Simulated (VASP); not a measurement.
# AgO2 in VASP: single point with PBE

Aim: the single point of AgO2 with PBE.

All numbers are computed with VASP 6.6.1; they aren't measurements. Logs are shortened: lines on timing, memory, paths and dates and some standing lists are left out, and cuts for length are marked.

## 1. The cell of the first run

The cell holds a slab with vacuum, 6 atoms: a = 3.065 Å, b = 4.624 Å, c = 19.420 Å, α = 90.00°, β = 90.00°, γ = 90.00°.

## 2. Single point, PBE

The input, INCAR:

```
  PREC = Accurate
  ENCUT = 520
  EDIFF = 1E-6
  ISMEAR = -1
  SIGMA = 0.05
  LREAL = F
  LASPH = T
  NELM = 80
  ALGO = Normal
  ISIF = 2
  LWAVE = F
  LCHARG = F
  GGA = PE
  NBANDS = 32
```

The input, KPOINTS:

```
Automatic mesh
0
Gamma
  9 6 1
```

The input, POSCAR:

```
AgO2
1.0
    3.0649041387      0.0000000000      0.0000000000
    0.0000000000      4.6241982980      0.0000000000
    0.0000000000      0.0000000000     19.4200000000
Ag O
2 4
Direct
    0.0000000000      0.0000000000      0.5486185201
    0.5000000000      0.5000000000      0.4513814799
    0.0000000000      0.5000000000      0.5221914414
    0.0000000000      0.5000000000      0.3862115633
    0.5000000000      0.0000000000      0.4778085586
    0.5000000000      0.0000000000      0.6137884367
```

Potentials or basis: VASP PAW PBE potentials, release 64 (Ag, O).

The run is started by

```sh
$ cat potpaw_PBE.64/Ag/POTCAR potpaw_PBE.64/O/POTCAR > POTCAR
$ mpirun -np 1 vasp_std > vasp.out
```

OUTCAR:

```text
PREC = Accurate
   ENCUT = 520
   EDIFF = 1E-6
   ISMEAR = -1
   LREAL = F
   LASPH = T
   NELM = 80
   ISIF = 2
   GGA = PE

 ion  position               nearest neighbor table
   1  0.000  0.000  0.549-   6 1.99   6 1.99   5 2.06   5 2.06   3 2.37   3 2.37   2 3.36   2 3.36
                             2 3.36   2 3.36
   2  0.500  0.500  0.451-   4 1.99   4 1.99   3 2.06   3 2.06   5 2.37   5 2.37   1 3.36   1 3.36
                             1 3.36   1 3.36
   3  0.000  0.500  0.522-   2 2.06   2 2.06   1 2.37   1 2.37
   4  0.000  0.500  0.386-   2 1.99   2 1.99
   5  0.500  0.000  0.478-   1 2.06   1 2.06   2 2.37   2 2.37
   6  0.500  0.000  0.614-   1 1.99   1 1.99

  LATTYP: Found a simple orthorhombic cell.
 ALAT       =     3.0649041387
 B/A-ratio  =     1.5087578889
 C/A-ratio  =     6.3362503756

  Lattice vectors:

 A1 = (   3.0649041387,   0.0000000000,   0.0000000000)
 A2 = (   0.0000000000,   4.6241982980,   0.0000000000)
 A3 = (   0.0000000000,   0.0000000000,  19.4200000000)

Analysis of symmetry for initial positions (statically):
=====================================================================
 Subroutine PRICEL returns:
 Original cell was already a primitive cell.

 Routine SETGRP: Setting up the symmetry group for a
 simple orthorhombic supercell.

 Subroutine GETGRP returns: Found  8 space group operations
 (whereof  4 operations were pure point group operations)
 out of a pool of  8 trial point group operations.

The static configuration has the point symmetry C_2v.
 The point group associated with its full space group is D_2h.

Analysis of symmetry for dynamics (positions and initial velocities):
=====================================================================
 Subroutine PRICEL returns:
 Original cell was already a primitive cell.

 Routine SETGRP: Setting up the symmetry group for a
 simple orthorhombic supercell.

 Subroutine GETGRP returns: Found  8 space group operations
 (whereof  4 operations were pure point group operations)
 out of a pool of  8 trial point group operations.

The dynamic configuration has the point symmetry C_2v.
 The point group associated with its full space group is D_2h.

 Subroutine INISYM returns: Found  8 space group operations
 (whereof  4 operations are pure point group operations),
 and found     1 'primitive' translations

----------------------------------------------------------------------------------------

                                     Primitive cell

  volume of cell :     275.2343

  direct lattice vectors                    reciprocal lattice vectors
     3.064904139  0.000000000  0.000000000     0.326274479  0.000000000  0.000000000
     0.000000000  4.624198298  0.000000000     0.000000000  0.216253702  0.000000000
     0.000000000  0.000000000 19.420000000     0.000000000  0.000000000  0.051493306

  length of vectors
     3.064904139  4.624198298 19.420000000     0.326274479  0.216253702  0.051493306

  position of ions in fractional coordinates (direct lattice)
     0.000000000  0.000000000  0.548618520
     0.500000000  0.500000000  0.451381480
     0.000000000  0.500000000  0.522191441
     0.000000000  0.500000000  0.386211563
     0.500000000  0.000000000  0.477808559
     0.500000000  0.000000000  0.613788437

  ion indices of the primitive-cell ions
   primitive index   ion index
                 1           1
                 2           2
                 3           3
                 4           4
                 5           5
                 6           6

----------------------------------------------------------------------------------------

 KPOINTS: Automatic mesh

Automatic generation of k-mesh.
 Grid dimensions read from file:
 generate k-points for:    9    6    1

 Generating k-lattice:

  Cartesian coordinates                     Fractional coordinates (reciprocal lattice)
     0.036252720  0.000000000  0.000000000     0.111111111  0.000000000  0.000000000
     0.000000000  0.036042284  0.000000000     0.000000000  0.166666667  0.000000000
     0.000000000  0.000000000  0.051493306     0.000000000  0.000000000  1.000000000

  Length of vectors
     0.036252720  0.036042284  0.051493306

  Shift w.r.t. Gamma in fractional coordinates (k-lattice)
     0.000000000  0.000000000  0.000000000

 Subroutine IBZKPT returns following result:
 ===========================================

 Found     20 irreducible k-points:

 Following reciprocal coordinates:
            Coordinates               Weight
  0.000000  0.000000  0.000000      1.000000
  0.111111  0.000000  0.000000      2.000000
  0.222222  0.000000  0.000000      2.000000
  0.333333  0.000000  0.000000      2.000000
  0.444444  0.000000  0.000000      2.000000
  0.000000  0.166667  0.000000      2.000000
[... 12 lines left out ...]
  0.333333  0.500000  0.000000      2.000000
  0.444444  0.500000  0.000000      2.000000
   k-points           NKPTS =     20   k-points in BZ     NKDIM =     20   number of bands    NBANDS=     32
   number of dos      NEDOS =    301   number of ions     NIONS =      6
   total plane-waves  NPLWV = 124416
   dimension x,y,z NGX =    24 NGY =   36 NGZ =  144
   dimension x,y,z NGXF=    48 NGYF=   72 NGZF=  288
   ions per type =               2   4
   NGX,Y,Z   is equivalent  to a cutoff of  13.02, 12.94, 12.33 a.u.
   NGXF,Y,Z  is equivalent  to a cutoff of  26.04, 25.88, 24.65 a.u.
 SYSTEM =  unknown system
   PREC   = accura    normal or accurate (medium, high low for compatibility)
   ISTART =      0    job   : 0-new  1-cont  2-samecut
   ICHARG =      2    charge: 1-file 2-atom 10-const
   ISPIN  =      1    spin polarized calculation?
   LNONCOLLINEAR =      F non collinear calculations
   LSORBIT =      F    spin-orbit coupling
   LASPH  =      T    aspherical Exc in radial PAW
   ENCUT  =  520.0 eV  38.22 Ry    6.18 a.u.   5.70  8.60 36.11*2*pi/ulx,y,z
   NELM   =     80;   NELMIN=  2; NELMDL= -5     # of ELM steps
   EDIFF  = 0.1E-05   stopping-criterion for ELM
   LREAL  =      F    real-space projection
   EDIFFG = 0.1E-04   stopping-criterion for IOM
   NSW    =      0    number of steps for IOM
   IBRION =     -1    ionic relax: 0-MD 1-quasi-New 2-CG
   NFREE  =      0    steps in history (QN), initial steepest desc. (CG)
   ISIF   =      2    stress and relaxation
   ISYM   =      2    0-nonsym 1-usesym 2-fastsym
   POTIM  = 0.5000    time-step for ionic-motion
   TEBEG  =    0.0;   TEEND  =   0.0 temperature during run
   PSTRESS=    0.0 pullay stress
   NELECT =      46.0000    total number of electrons
   NUPDOWN=      -1.0000    fix difference up-down
   EMIN   =  10.00;   EMAX   =-10.00  energy-range for DOS
   EFERMI =   0.00;   METHOD = LEGACY
   ISMEAR =    -1;   SIGMA  =   0.05  broadening in eV -4-tet -1-fermi 0-gaus
   EFERMI_NEDOS =   21; number of points for ismear=-14 and -15
   IALGO  =     38    algorithm
   IMIX   =      4    mixing-type and parameters
     AMIX     =   0.40;   BMIX     =  1.00
     AMIX_MAG =   1.60;   BMIX_MAG =  1.00
  volume/ion in A,a.u.               =      45.87       309.56
  Fermi-wavevector in a.u.,A,eV,Ry     =   0.901765  1.704088 11.063981  0.813180
  Thomas-Fermi vector in A             =   2.024886
   LORBIT       =      0    0 simple, 1 ext, 2 COOP (PROOUT), +10 PAW based schemes
   GGA     = PE    functional components
   LHFCALC =     F    Hartree Fock is set to
   AEXX    =    0.0000 exact exchange contribution
   IVDW    =     0    specifies the selected vdW correction
   LEPSILON=     F    determine dielectric tensor
   LRPA    =     F    only Hartree local field effects (RPA)
 non-spin polarized calculation
  energy-cutoff  :      520.00
  volume of cell :      275.23
 maximum number of plane-waves:      7443
 NGX is ok and might be reduce to    24
   NGX = 11   NGY = 17   NGZ = 73

 number of electron      46.0000013 magnetization

 Free energy of the ion-electron system (eV)
  ---------------------------------------------------
  ext. energy  EPLUGINS =         0.00000000
  ---------------------------------------------------
  free energy    TOTEN  =       -22.79279773 eV

  energy without entropy =      -22.75029803  energy(sigma->0) =      -22.77154788

 E-fermi :  -4.9899     XC(G=0):  -3.5461

 val. band max:       -5.0083793058   @ k =   0.1111   0.1667   0.0000
 cond. band min:      -4.9875012911   @ k =   0.2222   0.3333   0.0000
 fundamental gap:      0.0208780146
 Fermi energy:        -4.9898701632

 k-point     1 :       0.0000    0.0000    0.0000
  band No.  band energies     occupation
      1     -23.2247      2.00000
      2     -22.4884      2.00000
      3     -21.6939      2.00000
      4     -21.6466      2.00000
      5     -11.7014      2.00000
      6     -11.4549      2.00000
[... 24 lines left out ...]
     31       3.6932      0.00000
     32       5.1918      0.00000

 k-point     2 :       0.1111    0.0000    0.0000
  band No.  band energies     occupation
      1     -23.1533      2.00000
      2     -22.4471      2.00000
      3     -21.7225      2.00000
      4     -21.6706      2.00000
      5     -11.6373      2.00000
      6     -11.3623      2.00000
[... 24 lines left out ...]
     31       3.8892      0.00000
     32       5.3697      0.00000

 k-point     3 :       0.2222    0.0000    0.0000
  band No.  band energies     occupation
      1     -22.9692      2.00000
      2     -22.3709      2.00000
      3     -21.7687      2.00000
      4     -21.7190      2.00000
      5     -11.3566      2.00000
      6     -11.0625      2.00000
[... 24 lines left out ...]
     31       4.4208      0.00000
     32       5.7616      0.00000

 k-point     4 :       0.3333    0.0000    0.0000
  band No.  band energies     occupation
      1     -22.7520      2.00000
      2     -22.3681      2.00000
      3     -21.7538      2.00000
      4     -21.7407      2.00000
      5     -10.9213      2.00000
      6     -10.7551      2.00000
[... 24 lines left out ...]
     31       5.2885      0.00000
     32       6.0960      0.00000

 k-point     5 :       0.4444    0.0000    0.0000
  band No.  band energies     occupation
      1     -22.5778      2.00000
      2     -22.4529      2.00000
      3     -21.7182      2.00000
      4     -21.7112      2.00000
      5     -10.8928      2.00000
      6     -10.8549      2.00000
[... 444 lines left out ...]
     31       4.5393      0.00000
     32       4.5393      0.00000

 k-point    18 :       0.2222    0.5000    0.0000
  band No.  band energies     occupation
      1     -22.6329      2.00000
      2     -22.6329      2.00000
      3     -21.7356      2.00000
      4     -21.7356      2.00000
      5     -11.2653      2.00000
      6     -11.2653      2.00000
[... 24 lines left out ...]
     31       5.1794      0.00000
     32       5.1794      0.00000

 k-point    19 :       0.3333    0.5000    0.0000
  band No.  band energies     occupation
      1     -22.5094      2.00000
      2     -22.5094      2.00000
      3     -21.7458      2.00000
      4     -21.7458      2.00000
      5     -11.0440      2.00000
      6     -11.0440      2.00000
[... 24 lines left out ...]
     31       6.1288      0.00000
     32       6.1288      0.00000

 k-point    20 :       0.4444    0.5000    0.0000
  band No.  band energies     occupation
      1     -22.4607      2.00000
      2     -22.4607      2.00000
      3     -21.7118      2.00000
      4     -21.7118      2.00000
      5     -11.1882      2.00000
      6     -11.1882      2.00000
[... 24 lines left out ...]
     31       6.7808      0.00000
     32       6.7808      0.00000

------------------------ aborting loop because EDIFF is reached ----------------------------------------

  FORCE on cell =-STRESS in cart. coord.  units (eV):
  Direction    XX          YY          ZZ          XY          YZ          ZX
  --------------------------------------------------------------------------------------
  -------------------------------------------------------------------------------------
  Total        0.1103823     -0.1057286     -0.0218367      0.0000000      0.0000000      0.0000000
  in kB        0.6425509     -0.6154609     -0.1271143      0.0000000      0.0000000      0.0000000
  external PRESSURE =      -0.0333414 kB  Pullay stress =       0.0000000 kB

 VOLUME and BASIS-vectors are now :
 -----------------------------------------------------------------------------
  energy-cutoff  :      520.00
  volume of cell :      275.23
      direct lattice vectors                 reciprocal lattice vectors
     3.064904139  0.000000000  0.000000000     0.326274479  0.000000000  0.000000000
     0.000000000  4.624198298  0.000000000     0.000000000  0.216253702  0.000000000
     0.000000000  0.000000000 19.420000000     0.000000000  0.000000000  0.051493306

 POSITION                                       TOTAL-FORCE (eV/Angst)
 -----------------------------------------------------------------------------------
      0.00000      0.00000     10.65417         0.000000      0.000000     -0.023080
      1.53245      2.31210      8.76583         0.000000      0.000000      0.023080
      0.00000      2.31210     10.14096         0.000000      0.000000      0.000070
      0.00000      2.31210      7.50023         0.000000      0.000000     -0.027638
      1.53245      0.00000      9.27904         0.000000      0.000000     -0.000070
      1.53245      0.00000     11.91977         0.000000      0.000000      0.027638
 -----------------------------------------------------------------------------------
    total drift:                                0.000000      0.000000      0.000000

  FREE ENERGIE OF THE ION-ELECTRON SYSTEM (eV)
  ---------------------------------------------------
  free  energy   TOTEN  =       -22.7927977345 eV

  energy  without entropy=      -22.7502980265  energy(sigma->0) =      -22.77154788
```

It took 2.1 min on 1 thread of Intel Xeon 6975P-C (Granite Rapids), shared host; peak memory 0.42 GiB.

What came out:

| Item | Value |
| --- | --- |
| Free energy | -22.7928 eV |
| Largest force | 0.028 eV/Å |
| Band gap on the k mesh | zero (band 23 reaches -4.52 eV, above the bottom of band 24 at -5.17 eV) |

Forces on the atoms (eV/Å):
```
Ag   0.000  0.000 -0.023
Ag   0.000  0.000  0.023
O    0.000  0.000  0.000
O    0.000  0.000 -0.028
O    0.000  0.000  0.000
O    0.000  0.000  0.028
```
